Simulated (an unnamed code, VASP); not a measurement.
## TaC (Tantalcarbide) in two plane-wave programs

Aim: how closely do two programs agree when they are given the same cell, functional and k mesh? The cell is taken from a series of VASP runs on this material, whose earlier steps may have relaxed, scaled or displaced it; both programs get it as it stands.

Method: plane waves, with VASP 6.6.1 beside it; zone-centre phonons at LDA and zone-centre phonons at PBE, in the unnamed code.

### 1. Set-up

Symmetry: Fm-3m, No. 225, cubic system. The conventional cell has a = 4.454 Å, b = 4.454 Å, c = 4.454 Å, α = 90.00°, β = 90.00°, γ = 90.00°. Ta has 6 C at 2.23 Å nearest. Nearest to C lie 6 Ta at 2.23 Å. Farther neighbours are not listed.

As a file:

```xyz
2
Lattice="0.0000 2.2270 2.2270 2.2270 0.0000 2.2270 2.2270 2.2270 0.0000" Properties=species:S:1:pos:R:3 pbc="T T T"
Ta    0.0000    0.0000    0.0000
C     2.2270    2.2270    2.2270
```

### 2. VASP: zone-centre phonons, LDA

Second derivatives magnify differences that forces hide, and they need a tight electronic threshold.

Lines of VASP's logs that name or quote its potential files are left out.

INCAR

```
SYSTEM = TaC
PREC = Accurate
ENCUT = 520
EDIFF = 1E-08
NELM = 100
ISMEAR = 1
SIGMA = 0.15
LREAL = .FALSE.
ALGO = Normal
GGA = CA
NBANDS = 13
LASPH = .TRUE.
LORBIT = 11
LWAVE = .FALSE.
LCHARG = .FALSE.
KPAR = 8
IBRION = 8
ISIF = 2
```

POSCAR

```
TaC
1.0
    0.0000000000      2.2270000000      2.2270000000
    2.2270000000      0.0000000000      2.2270000000
    2.2270000000      2.2270000000      0.0000000000
Ta C
1 1
Direct
    0.0000000000      0.0000000000      0.0000000000
    0.5000000000      0.5000000000      0.5000000000
```

KPOINTS

```
Automatic mesh
0
Gamma
18 18 18
0 0 0
```

Potentials, in the order of the species: Ta_pv and C (LDA family, release 64).

Command:

```bash
mpirun -np 8 vasp_std
```

Numbers of over 12 decimals in the logs are rounded to 6 here.

The log of the run:

```text
[banner, memory and clock lines left out]
running    8 mpi-ranks, on    1 nodes
 distrk:  each k-point on    1 cores,    8 groups
 distr:  one band on    1 cores,    1 groups

 POSCAR found type information on POSCAR TaC
 POSCAR found :  2 types and       2 ions
|                                                                             |
|           W    W    AA    RRRRR   N    N  II  N    N   GGGG   !!!           |
|           W    W   A  A   R    R  NN   N  II  NN   N  G    G  !!!           |
|           W    W  A    A  R    R  N N  N  II  N N  N  G       !!!           |
|           W WW W  AAAAAA  RRRRR   N  N N  II  N  N N  G  GGG   !            |
|           WW  WW  A    A  R   R   N   NN  II  N   NN  G    G                |
|           W    W  A    A  R    R  N    N  II  N    N   GGGG   !!!           |
|                                                                             |
|     For optimal performance we recommend to set                             |
|       NCORE = 2 up to number-of-cores-per-socket                            |
|     NCORE specifies how many cores store one orbital (NPAR=cpu/NCORE).      |
|     This setting can greatly improve the performance of VASP for DFT.       |
|     The default, NCORE=1 might be grossly inefficient on modern             |
|     multi-core architectures or massively parallel machines. Do your        |
|     Unfortunately you need to use the default for GW and RPA                |
|     calculations (for HF NCORE is supported but not extensively tested      |
|     yet).                                                                   |
|                                                                             |

 LDA part: xc-table for (Slater(with rela. corr.)+CA(PZ))
 , standard interpolation
 POSCAR, INCAR and KPOINTS ok, starting setup
 FFT: planning ... GRIDC
 FFT: planning ... GRID_SOFT
 FFT: planning ... GRID
 WAVECAR not read
 entering main loop
       N       E                     dE             d eps       ncg     rms          rms(c)
DAV:   1     0.775998359357E+02    0.77600E+02   -0.79693E+03  5086   0.113E+03
DAV:   2    -0.250717637451E+02   -0.10267E+03   -0.98242E+02  6165   0.297E+02
DAV:   3    -0.277552014741E+02   -0.26834E+01   -0.26557E+01  6151   0.435E+01
DAV:   4    -0.277754313954E+02   -0.20230E-01   -0.20225E-01  5610   0.401E+00
DAV:   5    -0.277755786324E+02   -0.14724E-03   -0.14723E-03  6127   0.314E-01    0.245E+01
DAV:   6    -0.243661499826E+02    0.34094E+01   -0.95411E+00  5897   0.270E+01    0.895E+00
DAV:   7    -0.243123329750E+02    0.53817E-01   -0.45556E-01  5935   0.524E+00    0.584E+00
DAV:   8    -0.242787391829E+02    0.33594E-01   -0.11344E-01  6005   0.245E+00    0.101E+00
DAV:   9    -0.242741109414E+02    0.46282E-02   -0.12465E-02  5870   0.687E-01    0.116E-01
DAV:  10    -0.242740822009E+02    0.28741E-04   -0.75820E-04  6378   0.329E-01    0.571E-02
DAV:  11    -0.242739995149E+02    0.82686E-04   -0.14106E-04  5940   0.100E-01    0.945E-03
DAV:  12    -0.242740001716E+02   -0.65679E-06   -0.16056E-05  6135   0.331E-02    0.449E-03
DAV:  13    -0.242740001293E+02    0.42328E-07   -0.11744E-07  6105   0.326E-03    0.472E-03
DAV:  14    -0.242739999722E+02    0.15708E-06   -0.34372E-07  5955   0.370E-03    0.518E-04
DAV:  15    -0.242739999760E+02   -0.37739E-08   -0.13129E-08  4369   0.888E-04
   1 F= -.24274000E+02 E0= -.24273193E+02  d E =-.242141E-02
 Linear response reoptimize wavefunctions to high precision
DAV:   1    -0.242739999767E+02   -0.68917E-09   -0.79415E-10  4177   0.207E-04
DAV:   2    -0.242739999767E+02   -0.25466E-10   -0.91986E-11  2695   0.754E-05
 Linear response DOF=           2
 Linear response progress:
  Degree of freedom:   1/  2
       N       E                     dE             d eps       ncg     rms          rms(c)
RMM:   1    -0.140554919079E+00   -0.14055E+00    0.10878E+01 12900   0.260E+01
RMM:   2    -0.169673579433E+00   -0.29119E-01   -0.29695E-02 19904   0.160E+00    0.119E-01
RMM:   3    -0.168681278031E+00    0.99230E-03   -0.13136E-03 22687   0.246E-01    0.577E-02
RMM:   4    -0.167982540186E+00    0.69874E-03   -0.22796E-04 24341   0.109E-01    0.210E-02
RMM:   5    -0.167774060524E+00    0.20848E-03   -0.24290E-05 24521   0.275E-02    0.401E-03
RMM:   6    -0.167767505309E+00    0.65552E-05   -0.40772E-06 24317   0.920E-03    0.105E-03
RMM:   7    -0.167763613537E+00    0.38918E-05   -0.99516E-07 25494   0.310E-03    0.393E-04
RMM:   8    -0.167764807367E+00   -0.11938E-05   -0.78989E-07 25434   0.130E-03    0.145E-04
RMM:   9    -0.167766030656E+00   -0.12233E-05   -0.55224E-07 26035   0.602E-04    0.539E-05
RMM:  10    -0.167766581726E+00   -0.55107E-06   -0.27242E-07 23734   0.337E-04    0.216E-05
RMM:  11    -0.167766737699E+00   -0.15597E-06   -0.13243E-07 26267   0.179E-04    0.103E-05
RMM:  12    -0.167766850014E+00   -0.11231E-06   -0.92890E-08 25257   0.987E-05    0.131E-06
RMM:  13    -0.167766876545E+00   -0.26531E-07   -0.36094E-08 25404   0.572E-05    0.520E-07
RMM:  14    -0.167766903916E+00   -0.27371E-07   -0.23111E-08 23003   0.359E-05    0.737E-07
RMM:  15    -0.167766887936E+00    0.15979E-07   -0.13795E-08 19411   0.222E-05    0.858E-07
RMM:  16    -0.167766887470E+00    0.46577E-09   -0.76354E-09 11568   0.135E-05    0.116E-06
 first order change of Fermi-energy   0.23885E-03
 force on displaced ion       1 direction 1 : -12.277   0.000   0.000
 Linear response progress:
  Degree of freedom:   2/  2
       N       E                     dE             d eps       ncg     rms          rms(c)
RMM:   1    -0.123851250651E+00   -0.12385E+00    0.27349E-02 27321   0.215E+00
RMM:   2    -0.119086666136E+00    0.47646E-02   -0.34154E-03 21534   0.399E-01    0.156E-01
RMM:   3    -0.119358235281E+00   -0.27157E-03   -0.89326E-04 18870   0.185E-01    0.725E-02
RMM:   4    -0.120206345082E+00   -0.84811E-03   -0.47620E-04 19945   0.129E-01    0.164E-02
RMM:   5    -0.120229422734E+00   -0.23078E-04   -0.19508E-05 22201   0.337E-02    0.329E-03
RMM:   6    -0.120239440984E+00   -0.10018E-04   -0.14463E-06 22375   0.774E-03    0.126E-03
RMM:   7    -0.120230136440E+00    0.93045E-05   -0.17650E-07 22664   0.236E-03    0.227E-04
RMM:   8    -0.120232230156E+00   -0.20937E-05   -0.50040E-08 23436   0.782E-04    0.117E-04
RMM:   9    -0.120231360527E+00    0.86963E-06   -0.15852E-08 23102   0.276E-04    0.205E-05
RMM:  10    -0.120231144418E+00    0.21611E-06   -0.17994E-08 25149   0.936E-05    0.859E-06
RMM:  11    -0.120231210086E+00   -0.65668E-07   -0.71492E-09 23743   0.300E-05    0.189E-06
RMM:  12    -0.120231227740E+00   -0.17654E-07    0.26156E-09 23680   0.102E-05    0.531E-07
RMM:  13    -0.120231228504E+00   -0.76447E-09   -0.10170E-09 14388   0.346E-06    0.311E-07
 first order change of Fermi-energy   0.12373E-03
 force on displaced ion       2 direction 1 : -12.277   0.000   0.000
 Linear response finished
```

OUTCAR, selected parts (step 2):

```text
ion  position               nearest neighbor table
   1  0.000  0.000  0.000-   2 2.23   2 2.23   2 2.23   2 2.23   2 2.23   2 2.23
   2  0.500  0.500  0.500-   1 2.23   1 2.23   1 2.23   1 2.23   1 2.23   1 2.23

  LATTYP: Found a face centered cubic cell.
 ALAT       =     4.4540000000

 Subroutine GETGRP returns: Found 48 space group operations
 (whereof 48 operations were pure point group operations)

The static configuration has the point symmetry O_h .

 Found    195 irreducible k-points:

   k-points           NKPTS =    195   k-points in BZ     NKDIM =    195   number of bands    NBANDS=     13

   dimension x,y,z NGX =    24 NGY =   24 NGZ =   24
   dimension x,y,z NGXF=    48 NGYF=   48 NGZF=   48

   ENCUT  =  520.0 eV  38.22 Ry    6.18 a.u.   5.86  5.86  5.86*2*pi/ulx,y,z

   NELECT =      15.0000    total number of electrons

 k-points in reciprocal lattice and weights: Automatic mesh
   0.00000000  0.00000000  0.00000000       0.000
   0.05555556  0.00000000  0.00000000       0.001
   0.11111111  0.00000000  0.00000000       0.001
   0.16666667  0.00000000  0.00000000       0.001
   0.22222222  0.00000000  0.00000000       0.001
   0.27777778  0.00000000  0.00000000       0.001
   0.33333333  0.00000000  0.00000000       0.001
   0.38888889  0.00000000  0.00000000       0.001
   0.44444444  0.00000000  0.00000000       0.001
[...]
-0.27777778  0.44444444  0.22222222       0.004
  -0.27777778  0.50000000  0.22222222       0.002

 average (electrostatic) potential at core
       1 -35.6207       2 -50.9031

  Total       -1.0313497     -1.0313497     -1.0313497     -0.0000000     -0.0000000     -0.0000000
  in kB      -74.8041791    -74.8041791    -74.8041791     -0.0000000     -0.0000000     -0.0000000
  external PRESSURE =     -74.8041791 kB  Pullay stress =       0.0000000 kB

  energy-cutoff  :      520.00
  volume of cell :       22.09
      direct lattice vectors                 reciprocal lattice vectors
     0.000000000  2.227000000  2.227000000    -0.224517288  0.224517288  0.224517288
     2.227000000  0.000000000  2.227000000     0.224517288 -0.224517288  0.224517288
     2.227000000  2.227000000  0.000000000     0.224517288  0.224517288 -0.224517288

 POSITION                                       TOTAL-FORCE (eV/Angst)
 -----------------------------------------------------------------------------------
      0.00000      0.00000      0.00000        -0.000000     -0.000000     -0.000000
      2.22700      2.22700      2.22700         0.000000      0.000000      0.000000
 -----------------------------------------------------------------------------------
    total drift:                                0.000000     -0.000000     -0.000000

 Eigenvectors and eigenvalues of the dynamical matrix
 ----------------------------------------------------

   1 f  =   16.321885 THz   102.553426 2PiTHz  544.439469 cm-1    67.501861 meV
             X         Y         Z           dx          dy          dz
      0.000000  0.000000  0.000000    -0.249484    0.000000   -0.000000
      2.227000  2.227000  2.227000     0.968379    0.000000   -0.000000

   2 f  =   16.321885 THz   102.553426 2PiTHz  544.439469 cm-1    67.501861 meV
             X         Y         Z           dx          dy          dz
      0.000000  0.000000  0.000000     0.000000    0.000000   -0.249484
      2.227000  2.227000  2.227000     0.000000   -0.000000    0.968379

   3 f  =   16.321885 THz   102.553426 2PiTHz  544.439469 cm-1    67.501861 meV
             X         Y         Z           dx          dy          dz
      0.000000  0.000000  0.000000     0.000000    0.249484    0.000000
      2.227000  2.227000  2.227000     0.000000   -0.968379   -0.000000

   4 f/i=    0.000145 THz     0.000914 2PiTHz    0.004852 cm-1     0.000602 meV
             X         Y         Z           dx          dy          dz
      0.000000  0.000000  0.000000     0.548485    0.791962   -0.098587
      2.227000  2.227000  2.227000     0.141306    0.204033   -0.025399

   5 f/i=    0.000145 THz     0.000914 2PiTHz    0.004852 cm-1     0.000602 meV
             X         Y         Z           dx          dy          dz
      0.000000  0.000000  0.000000     0.798074   -0.544284    0.067755
      2.227000  2.227000  2.227000     0.205608   -0.140224    0.017456

   6 f/i=    0.000145 THz     0.000914 2PiTHz    0.004852 cm-1     0.000602 meV
             X         Y         Z           dx          dy          dz
      0.000000  0.000000  0.000000     0.000000    0.119625    0.960962
      2.227000  2.227000  2.227000     0.000000    0.030819    0.247573

 ELASTIC MODULI CONTR FROM IONIC RELAXATION (kBar)
 Direction    XX          YY          ZZ          XY          YZ          ZX
 --------------------------------------------------------------------------------
 XX           0.0000      0.0000      0.0000      0.0000      0.0000      0.0000
 YY           0.0000      0.0000      0.0000      0.0000      0.0000      0.0000
 ZZ           0.0000      0.0000      0.0000      0.0000      0.0000      0.0000
 XY           0.0000      0.0000      0.0000      0.0000      0.0000      0.0000
 YZ           0.0000      0.0000      0.0000      0.0000      0.0000      0.0000
 ZX           0.0000      0.0000      0.0000      0.0000      0.0000      0.0000
 --------------------------------------------------------------------------------
```

This run has no spin polarisation. Its electron count is odd, so without a moment it is a metal by construction. Energies printed during the response cycles are not total energies of the cell.

### 3. The unnamed code: zone-centre phonons, LDA

The unnamed code runs on its default PAW (the set named soft_2) files.

The same cell, functional (in two slightly different forms), mesh and smearing now go to the unnamed code, which takes its cutoff from its data sets.

input.yaml

```yaml
crystal:
  lattice:
    - [0.0, 2.227, 2.227]
    - [2.227, 0.0, 2.227]
    - [2.227, 2.227, 0.0]
  atoms:
    - { symbol: Ta, position: [0.0, 0.0, 0.0] }
    - { symbol: C, position: [0.5, 0.5, 0.5] }
hamiltonian:
  xc: lda
  pseudopotentials: { kind: paw }
kpoints:
  mp_grid: { grid: [18, 18, 18] }
scf:
  occupations: { method: methfessel_paxton, width: 0.15 }
phonons:
  method: dfpt
  qpoints: [[0, 0, 0]]
```

Command:

```bash
dft run input.yaml --threads 4 --pin off --max-ram 9216MiB --backend cpu --events-out ev --progress --plain --runs-dir out
```

The log of the run:

```text
Engine: dft, aarch64-unknown-linux-gnu
Pseudopotentials: kind: paw
Pseudopotential: Ta, paw, valence charge 13, recommended cutoff 420 eV (normal), Ta.paw
Pseudopotential: C, paw, valence charge 4, recommended cutoff 420 eV (normal), C.paw
Functional definition: SPW92
  exchange = slater_x
  correlation = pw_c
Crystal: 2 atoms, lattice volume = 22.090 Å³
Basis set: ecut = 420 eV, 411 PW (Γ), exchange–correlation on 48×48×48 points (8 copies of the dense FFT grid, shifted against one another)
Bands: 13, of which v1, the nominal top of the filled ones, is band 9 counted from 1 (8 counted from 0)
Symmetry: 48 space group operations
k-points: 480 of 5832 (irreducible under 8 space group operations, time reversal used)
Non-local potential: Ta, projectors of the file, l = 0: 3, l = 1: 2, l = 2: 2, l = 3: 1
Non-local potential: C, projectors of the file, l = 0: 2, l = 1: 2, l = 2: 1
PAW form: soft (Blöchl's): semilocal exchange-correlation on the pseudo side does not see the compensation charge
PAW frozen core: Ta, regenerated for the run's functional, and the local potential with it (the file was generated under x = pbe(κ = 0.804, μ = 0.219515), c = pbe(β = 0.066725))
PAW frozen core: C, regenerated for the run's functional, and the local potential with it (the file was generated under x = pbe(κ = 0.804, μ = 0.219515), c = pbe(β = 0.066725))
PAW one-centre angular grid: Ta, 590 points (default); XC on 64 Gauss nodes
PAW one-centre angular grid: C, 110 points (default); XC on 64 Gauss nodes
Initial density: superposition of atomic densities (neutral atoms: chi_scale 0, normalization atom), corrected by the library's trained network
Initial wavefunctions: pseudopotential atomic-orbital guess
Functional: x = slater, c = lda
SCF iter   1: F=—  HF=-9926.954210 eV  |F-HF|=—  |Δ(HF+E_count)|=         —  Δρ=7.74e-3  dr2=1.57e-2  ethr=1.77e-3  ⟨swp⟩=5.1  Hψ=73515  notcnv=0  defer=304
automatic band count: the SCF goes on with 17 bands, as 13 were too few: they end inside the smearing window of the response
preconditioner: auto → none  [metal: Δε(μ)=0.010 eV  Ē_g=14.556 eV  σ=0.150 eV  W_gap=0.05  n_scr=8 (ndim 8)  ℏωp=23.7 eV  f_vac=0.000  D(μ)=1.13/eV (n_scr^D=14)  sad-step TF]
SCF iter   2: F=—  HF=-9926.952689 eV  |F-HF|=—  |Δ(HF+E_count)|=   1.52e-3  S|Δr|=    0.00e0  Δρ=5.69e-3  dr2=9.20e-3  ethr=9.24e-5  ⟨swp⟩=1.0  Hψ=12000  notcnv=0  defer=304
SCF iter   3: F=—  HF=-9926.950613 eV  |F-HF|=—  |Δ(HF+E_count)|=   2.08e-3  S|Δr|=    0.00e0  Δρ=1.10e-3  dr2=2.82e-4  ethr=5.41e-5  ⟨swp⟩=1.5  Hψ=7233  notcnv=0  defer=304
SCF iter   4: F=—  HF=-9926.950514 eV  |F-HF|=—  |Δ(HF+E_count)|=   9.89e-5  S|Δr|=    0.00e0  Δρ=1.43e-4  dr2=4.68e-6  ethr=1.66e-6  ⟨swp⟩=1.5  Hψ=7325  notcnv=0  defer=304
SCF iter   5: F=—  HF=-9926.950513 eV  |F-HF|=—  |Δ(HF+E_count)|=   1.25e-6  S|Δr|=    0.00e0  Δρ=2.34e-5  dr2=1.24e-7  ethr=2.75e-8  ⟨swp⟩=2.0  Hψ=10163  notcnv=0  defer=304
SCF iter   6: F=—  HF=-9926.950512 eV  |F-HF|=—  |Δ(HF+E_count)|=   3.60e-7  S|Δr|=    0.00e0  Δρ=2.66e-6  dr2=7.03e-10  ethr=7.28e-10  ⟨swp⟩=2.2  Hψ=8523  notcnv=0  defer=304
SCF iter   7: F=-9926.950512 eV  HF=-9926.950512 eV  |F-HF|=1.82e-12  |Δ(HF+E_count)|=  9.46e-11  S|Δr|=    0.00e0  Δρ=1.44e-7  dr2=1.55e-12  ethr=1.00e-12  ⟨swp⟩=8.5  Hψ=42884  notcnv=0
SCF 1 converged in 7 iterations: F = -9926.950512 eV  dr2 = 1.55e-12
  greatest PAW one-centre occupation: 1.000 electrons in one spin orbital (limit 2), on the Ta atom at site 0 (counted from 0), in its partial waves of l = 0
DFPT response loops at Γ: preconditioner auto → Kerker (q_TF=auto, 2.612 Å⁻¹) (partly filled bands, converged f_vac=0.000); β = 1.00, the filter's whole step (`scf.mixing.beta` (0.50) is not read by the response loops under this deck's `scf.mixing.preconditioner`; to damp them name `kerker` or `kerker_dos`, under which they read `scf.mixing.beta`, and type it under 1.00, their step now; both keys bind the ground state too); Broyden in place of MSR1
SCF converged after 7 iterations
Stability not checked: this state was not tested for a lower state beside it, because cold or Methfessel-Paxton smearing, or corrected tetrahedra, fill the levels in a way that the test cannot read (fill_not_monotonic; see scf.lower_state_search)
Free energy (F): -9926.950512 eV
Harris-Foulkes:  -9926.950512 eV  (|F-HF|=1.82e-12)
Internal energy: -9926.948117 eV  (E = F + TS)
E sigma→0 (E₀):  -9926.949913 eV
Entropy (-TS):   -0.002395 eV (-1.198 meV/atom)
Fermi energy:    19.648729 eV
--- Per-component energies (eV) ---
  E_band       = -69.067044
  E_kinetic    = 457.226271
  E_local      = -559.459524  (includes V_loc(G=0)·N_el)
  E_nonlocal   = 47.704562
  E_hartree    = 188.387106
  E_xc         = -266.163541
  E_vxc        = -265.468655  (∫ρ·V_xc dr)
  E_paw        = -8240.663607  (= ΣΔE_a)
  E_vpaw       = -125.844072  (= ΣTr[D̂ρ^β])
  E_aug_tail   = 0.000143  (compensation charges beyond the density's cutoff)
  E_ewald      = -1554.301263
  E_core_change = 0.321735  (= ΣΔE_core)
  E_smearing   = -0.002395  (= −TS)
  E_closure    = -0.000000  (closes the sum)
  Σ components = -9926.950512   (vs F -9926.950512, Δ=0.00e0)
--- Band table (eV; the first three rows and the last of 480) ---
  k-point 0: bands = [... 5 lower, 18.3104, 18.3104, 18.3104, 19.2300, 19.2300, 19.2300, 20.3088, 20.3088, ... 4 higher]
  k-point 1: bands = [... 5 lower, 17.8331, 18.1432, 18.1432, 18.8546, 18.8546, 19.5243, 21.0232, 21.0232, ... 4 higher]
  k-point 2: bands = [... 5 lower, 16.9635, 17.4288, 17.4288, 18.9098, 18.9098, 19.9064, 22.1920, 22.1920, ... 4 higher]
  k-point 479: bands = [... 5 lower, 14.4940, 14.7201, 14.7648, 20.7643, 21.7775, 23.7401, 24.5661, 26.1351, ... 4 higher]
--- Phonons (Γ-DFPT): 2 representative perturbations + reference, on 480 of 5832 k-points (Σ response iterations 6) ---
  k mesh reduced under 8 symmetry operations, with k and −k counted as one. Each operation leaves every solved perturbation unchanged. A smaller set is not used because it would not reduce the number of displacements times k-points to solve
  ASR residual: 1.658e-5 → 0.000e0 eV/Å²; symmetrization residual: 4.110e-7 eV/Å²
  ASR residual per site (eV/Å²): 1.62e-5 1.66e-5
  Γ frequencies (cm⁻¹): 0.00 0.00 0.00 542.14 542.14 542.14
  non-analytic LO–TO correction: not included (Born effective charges unavailable; polar crystals: no LO–TO splitting at Γ)
--- Phonons (arbitrary-q DFPT): 1 explicit q-point ---
  q = [0, 0, 0] (of the zone-centre solve; hermiticity 6.75e-8, symmetrization 9.78e-15): -0.00 -0.00 -0.00 542.14 542.14 542.14
  sum rule: each row above includes the acoustic sum rule's correction from the zone centre's row sums; it moved no ω² by more than (0.61 cm⁻¹)²
```

The job ended after 12 s (4 threads of Arm Neoverse V1, shared host; peak memory 0.69 GiB).

[end of part 1 of 2]

[Lines on the potential files, build, host, timing and source positions are cut from VASP's logs without a mark.]

[Logs are printed without paths, hosts, clocks, repeated set-up lines and the standing remarks that a program may print on its own settings, such as how far it seeks lower states.]

[Hosts, paths, dates, database ids (printed as entryN), source tags and the programs' standing remarks are cut or masked in the printed files.]
